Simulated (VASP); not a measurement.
# MoRu3 (Fm-3m) in VASP: a series of runs

Runs on MoRu3. Level: PBE. Tasks: relaxation of cell and atoms, single point.

All numbers are computed with VASP 6.6.1; they aren't measurements. Logs are shortened: lines on timing, memory, paths and dates and some standing lists are left out, and cuts for length are marked.

**1. The cell of the first run**

Symmetry: Fm-3m, No. 225, cubic system. The conventional cell has a = 5.989 Å, b = 5.989 Å, c = 5.989 Å, α = 90.00°, β = 90.00°, γ = 90.00°. Within 3.4 Å of Mo (site symmetry m-3m) lie 14 Ru at 2.59 to 2.99 Å. Ru (site symmetry -43m) has 4 Mo at 2.59 Å and 10 Ru at 2.59 to 2.99 Å within 3.4 Å. Within 3.4 Å of Ru (site symmetry m-3m) lie 8 Ru at 2.59 Å and 6 Mo at 2.99 Å.

The cell was generated, and may not be a known phase.

**2. Relaxation of cell and atoms, PBE**

Input file INCAR:

```
SYSTEM = MoRu3
ALGO = Normal
EDIFF = 1E-7
EDIFFG = -0.04
ENCUT = 500
GGA = PE
GGA_COMPAT = .FALSE.
IBRION = 2
ISIF = 3
ISMEAR = 0
LASPH = .TRUE.
LCHARG = .FALSE.
LREAL = .FALSE.
LWAVE = .FALSE.
NELM = 120
NELMIN = 4
NSW = 90
PREC = Accurate
SIGMA = 0.1
```

Input file KPOINTS:

```
k-points
0
G
  6 6 6
  0 0 0
```

Input file POSCAR:

```
MoRu3
1.0
    0.0000000000      2.9947456900      2.9947456900
    2.9947456900      0.0000000000      2.9947456900
    2.9947456900      2.9947456900      0.0000000000
Mo Ru
1 3
Direct
    0.5000000000      0.5000000000      0.5000000000
    0.7500000000      0.7500000000      0.7500000000
    0.2500000000      0.2500000000      0.2500000000
    0.0000000000      0.0000000000      0.0000000000
```

Potentials or basis: VASP PAW PBE potentials, release 64 (Mo_sv, Ru_pv).

Command:

```console
> cat potpaw_PBE.64/Mo_sv/POTCAR potpaw_PBE.64/Ru_pv/POTCAR > POTCAR
> mpirun -np 1 vasp_std > vasp.out
```

OUTCAR:

```text
SYSTEM = MoRu3
   EDIFF = 1E-7
   EDIFFG = -0.04
   ENCUT = 500
   GGA = PE
   IBRION = 2
   ISIF = 3
   ISMEAR = 0
   LASPH = .TRUE.
   LREAL = .FALSE.
   NELM = 120
   NELMIN = 4
   NSW = 90
   PREC = Accurate

 ion  position               nearest neighbor table
   1  0.500  0.500  0.500-   3 2.59   3 2.59   3 2.59   2 2.59   2 2.59   2 2.59   3 2.59   2 2.59
                             4 2.99   4 2.99   4 2.99   4 2.99   4 2.99   4 2.99
   2  0.750  0.750  0.750-   1 2.59   1 2.59   1 2.59   4 2.59   4 2.59   4 2.59   4 2.59   1 2.59
                             3 2.99   3 2.99   3 2.99   3 2.99   3 2.99   3 2.99
   3  0.250  0.250  0.250-   4 2.59   4 2.59   4 2.59   1 2.59   1 2.59   1 2.59   4 2.59   1 2.59
                             2 2.99   2 2.99   2 2.99   2 2.99   2 2.99   2 2.99
   4  0.000  0.000  0.000-   2 2.59   2 2.59   2 2.59   3 2.59   3 2.59   3 2.59   3 2.59   2 2.59
                             1 2.99   1 2.99   1 2.99   1 2.99   1 2.99   1 2.99

  LATTYP: Found a face centered cubic cell.
 ALAT       =     5.9894913800

  Lattice vectors:

 A1 = (   0.0000000000,   2.9947456900,   2.9947456900)
 A2 = (   2.9947456900,   0.0000000000,   2.9947456900)
 A3 = (   2.9947456900,   2.9947456900,   0.0000000000)

Analysis of symmetry for initial positions (statically):
=====================================================================
 Subroutine PRICEL returns:
 Original cell was already a primitive cell.

 Routine SETGRP: Setting up the symmetry group for a
 face centered cubic supercell.

 Subroutine GETGRP returns: Found 48 space group operations
 (whereof 48 operations were pure point group operations)
 out of a pool of 48 trial point group operations.

The static configuration has the point symmetry O_h .

Analysis of symmetry for dynamics (positions and initial velocities):
=====================================================================
 Subroutine PRICEL returns:
 Original cell was already a primitive cell.

 Routine SETGRP: Setting up the symmetry group for a
 face centered cubic supercell.

 Subroutine GETGRP returns: Found 48 space group operations
 (whereof 48 operations were pure point group operations)
 out of a pool of 48 trial point group operations.

The dynamic configuration has the point symmetry O_h .

 Subroutine INISYM returns: Found 48 space group operations
 (whereof 48 operations are pure point group operations),
 and found     1 'primitive' translations

----------------------------------------------------------------------------------------

                                     Primitive cell

  volume of cell :      53.7168

  direct lattice vectors                    reciprocal lattice vectors
     0.000000000  2.994745690  2.994745690    -0.166959085  0.166959085  0.166959085
     2.994745690  0.000000000  2.994745690     0.166959085 -0.166959085  0.166959085
     2.994745690  2.994745690  0.000000000     0.166959085  0.166959085 -0.166959085

  length of vectors
     4.235209971  4.235209971  4.235209971     0.289181618  0.289181618  0.289181618

  position of ions in fractional coordinates (direct lattice)
     0.500000000  0.500000000  0.500000000
     0.750000000  0.750000000  0.750000000
     0.250000000  0.250000000  0.250000000
     0.000000000  0.000000000  0.000000000

  ion indices of the primitive-cell ions
   primitive index   ion index
                 1           1
                 2           2
                 3           3
                 4           4

----------------------------------------------------------------------------------------

 KPOINTS: k-points

Automatic generation of k-mesh.
 Grid dimensions read from file:
 generate k-points for:    6    6    6

 Generating k-lattice:

  Cartesian coordinates                     Fractional coordinates (reciprocal lattice)
    -0.027826514  0.027826514  0.027826514     0.166666667  0.000000000  0.000000000
     0.027826514 -0.027826514  0.027826514     0.000000000  0.166666667  0.000000000
     0.027826514  0.027826514 -0.027826514     0.000000000  0.000000000  0.166666667

  Length of vectors
     0.048196936  0.048196936  0.048196936

  Shift w.r.t. Gamma in fractional coordinates (k-lattice)
     0.000000000  0.000000000  0.000000000

 Subroutine IBZKPT returns following result:
 ===========================================

 Found     16 irreducible k-points:

 Following reciprocal coordinates:
            Coordinates               Weight
  0.000000  0.000000  0.000000      1.000000
  0.166667  0.000000  0.000000      8.000000
  0.333333  0.000000  0.000000      8.000000
  0.500000  0.000000  0.000000      4.000000
  0.166667  0.166667  0.000000      6.000000
  0.333333  0.166667  0.000000     24.000000
[... 8 lines left out ...]
 -0.333333  0.333333  0.166667     24.000000
 -0.333333  0.500000  0.166667     12.000000
   k-points           NKPTS =     16   k-points in BZ     NKDIM =     16   number of bands    NBANDS=     33
   number of dos      NEDOS =    301   number of ions     NIONS =      4
   total plane-waves  NPLWV =  32768
   dimension x,y,z NGX =    32 NGY =   32 NGZ =   32
   dimension x,y,z NGXF=    64 NGYF=   64 NGZF=   64
   ions per type =               1   3
   NGX,Y,Z   is equivalent  to a cutoff of  12.56, 12.56, 12.56 a.u.
   NGXF,Y,Z  is equivalent  to a cutoff of  25.12, 25.12, 25.12 a.u.
 SYSTEM =  MoRu3
   PREC   = accura    normal or accurate (medium, high low for compatibility)
   ISTART =      0    job   : 0-new  1-cont  2-samecut
   ICHARG =      2    charge: 1-file 2-atom 10-const
   ISPIN  =      1    spin polarized calculation?
   LNONCOLLINEAR =      F non collinear calculations
   LSORBIT =      F    spin-orbit coupling
   LASPH  =      T    aspherical Exc in radial PAW
   ENCUT  =  500.0 eV  36.75 Ry    6.06 a.u.   7.72  7.72  7.72*2*pi/ulx,y,z
   NELM   =    120;   NELMIN=  4; NELMDL= -5     # of ELM steps
   EDIFF  = 0.1E-06   stopping-criterion for ELM
   LREAL  =      F    real-space projection
   EDIFFG = -.4E-01   stopping-criterion for IOM
   NSW    =     90    number of steps for IOM
   IBRION =      2    ionic relax: 0-MD 1-quasi-New 2-CG
   NFREE  =      1    steps in history (QN), initial steepest desc. (CG)
   ISIF   =      3    stress and relaxation
   ISYM   =      2    0-nonsym 1-usesym 2-fastsym
   POTIM  = 0.5000    time-step for ionic-motion
   TEBEG  =    0.0;   TEEND  =   0.0 temperature during run
   PSTRESS=    0.0 pullay stress
   NELECT =      56.0000    total number of electrons
   NUPDOWN=      -1.0000    fix difference up-down
   EMIN   =  10.00;   EMAX   =-10.00  energy-range for DOS
   EFERMI =   0.00;   METHOD = LEGACY
   ISMEAR =     0;   SIGMA  =   0.10  broadening in eV -4-tet -1-fermi 0-gaus
   EFERMI_NEDOS =   21; number of points for ismear=-14 and -15
   IALGO  =     38    algorithm
   IMIX   =      4    mixing-type and parameters
     AMIX     =   0.40;   BMIX     =  1.00
     AMIX_MAG =   1.60;   BMIX_MAG =  1.00
  volume/ion in A,a.u.               =      13.43        90.62
  Fermi-wavevector in a.u.,A,eV,Ry     =   1.659972  3.136893 37.490972  2.755509
  Thomas-Fermi vector in A             =   2.747289
   LORBIT       =      0    0 simple, 1 ext, 2 COOP (PROOUT), +10 PAW based schemes
   GGA     = PE    functional components
   LHFCALC =     F    Hartree Fock is set to
   AEXX    =    0.0000 exact exchange contribution
   IVDW    =     0    specifies the selected vdW correction
   LEPSILON=     F    determine dielectric tensor
   LRPA    =     F    only Hartree local field effects (RPA)
 conjugate gradient relaxation of ions
 non-spin polarized calculation
 Gauss-broadening in eV      SIGMA  =   0.10
  energy-cutoff  :      500.00
  volume of cell :       53.72
 maximum number of plane-waves:      1380
   NGX = 15   NGY = 15   NGZ = 15

--------------------------------------- Ionic step        1  -------------------------------------------

 number of electron      56.0000014 magnetization

 Free energy of the ion-electron system (eV)
  ---------------------------------------------------
  ext. energy  EPLUGINS =         0.00000000
  ---------------------------------------------------
  free energy    TOTEN  =       -36.49564058 eV

  energy without entropy =      -36.44206945  energy(sigma->0) =      -36.46885502

------------------------ aborting loop because EDIFF is reached ----------------------------------------

  FORCE on cell =-STRESS in cart. coord.  units (eV):
  Direction    XX          YY          ZZ          XY          YZ          ZX
  --------------------------------------------------------------------------------------
  -------------------------------------------------------------------------------------
  Total        9.4546627      9.4546627      9.4546627      0.0000000      0.0000000      0.0000000
  in kB      281.9984882    281.9984882    281.9984882      0.0000000      0.0000000      0.0000000
  external PRESSURE =     281.9984882 kB  Pullay stress =       0.0000000 kB
[... 23 lines left out ...]
  energy  without entropy=      -36.4420694549  energy(sigma->0) =      -36.46885502

--------------------------------------- Ionic step        2  -------------------------------------------

 number of electron      56.0000028 magnetization

 E-fermi :   8.5491     XC(G=0): -12.3051

 val. band max:        8.5377607487   @ k =   0.5000   0.3333   0.0000
 cond. band min:       8.5528129664   @ k =   0.1667   0.0000   0.0000
 fundamental gap:      0.0150522177
 Fermi energy:         8.5490979148

 k-point     1 :       0.0000    0.0000    0.0000
  band No.  band energies     occupation
      1     -52.9291      2.00000
      2     -34.0818      2.00000
      3     -34.0818      2.00000
      4     -34.0818      2.00000
      5     -34.0756      2.00000
      6     -34.0756      2.00000
[... 638 lines left out ...]
  energy  without entropy=      -36.8164483527  energy(sigma->0) =      -36.84589474

--------------------------------------- Ionic step        4  -------------------------------------------

 number of electron      55.9999982 magnetization

 Free energy of the ion-electron system (eV)
  ---------------------------------------------------
  ext. energy  EPLUGINS =         0.00000000
  ---------------------------------------------------
  free energy    TOTEN  =       -36.87875886 eV

  energy without entropy =      -36.82032988  energy(sigma->0) =      -36.84954437

 E-fermi :  12.2264     XC(G=0): -13.6879

 val. band max:       12.2197403741   @ k =   0.5000   0.3333   0.0000
 cond. band min:      12.2471369146   @ k =   0.5000   0.1667   0.0000
 fundamental gap:      0.0273965405
 Fermi energy:        12.2264252915

 k-point     1 :       0.0000    0.0000    0.0000
  band No.  band energies     occupation
      1     -49.0778      2.00000
      2     -30.8252      2.00000
      3     -30.8252      2.00000
      4     -30.8252      2.00000
      5     -30.8207      2.00000
      6     -30.8207      2.00000
[... 596 lines left out ...]
  FREE ENERGIE OF THE ION-ELECTRON SYSTEM (eV)
  ---------------------------------------------------
  free  energy   TOTEN  =       -36.8787588569 eV

  energy  without entropy=      -36.8203298802  energy(sigma->0) =      -36.84954437

 reached required accuracy - stopping structural energy minimisation
```

Wall time 99 s (1 thread of Intel Xeon (Emerald Rapids), shared host); peak memory 0.2 GiB.

Results:

| Property | Result |
| --- | --- |
| Free energy | -36.8788 eV |
| Relaxed volume | 14.62 Å³/atom |
| Relaxed cell | a = 4.357 Å, b = 4.357 Å, c = 4.357 Å, α = 60.00°, β = 60.00°, γ = 60.00° |
| Space group after relaxing (to 0.1 Å) | Fm-3m (No. 225) |
| Energy gained by relaxing | 95.8 meV/atom |
| Ionic steps | 4 |
| Pressure after relaxing | -0.3 GPa |
| Band gap on the k mesh | zero (bands 28 and 29 overlap by 0.79 eV) |

The path:
```
step  energy change (eV)  largest force (eV/Å)  pressure (GPa)  volume (Å³)
   1              0.0000                0.0000           28.20        53.72
   2              1.9666                0.0000          -37.71        74.27
   3             -0.3797                0.0000           -2.26        58.91
   4             -0.3831                0.0000           -0.27        58.48
```

Final structure:
```cif
data_structure
_symmetry_space_group_name_H-M 'P 1'
_symmetry_Int_Tables_number 1
_cell_length_a 4.3569
_cell_length_b 4.3569
_cell_length_c 4.3569
_cell_angle_alpha 60.000
_cell_angle_beta 60.000
_cell_angle_gamma 60.000
_cell_volume 58.48
loop_
_atom_site_label
_atom_site_type_symbol
_atom_site_fract_x
_atom_site_fract_y
_atom_site_fract_z
_atom_site_occupancy
Mo1 Mo 0.50000 0.50000 0.50000 1
Ru1 Ru 0.75000 0.75000 0.75000 1
Ru2 Ru 0.25000 0.25000 0.25000 1
Ru3 Ru 0.00000 0.00000 0.00000 1
```

[end of part 1 of 2]

The gap in the log of VASP goes by the Fermi energy; the results here count the filled bands.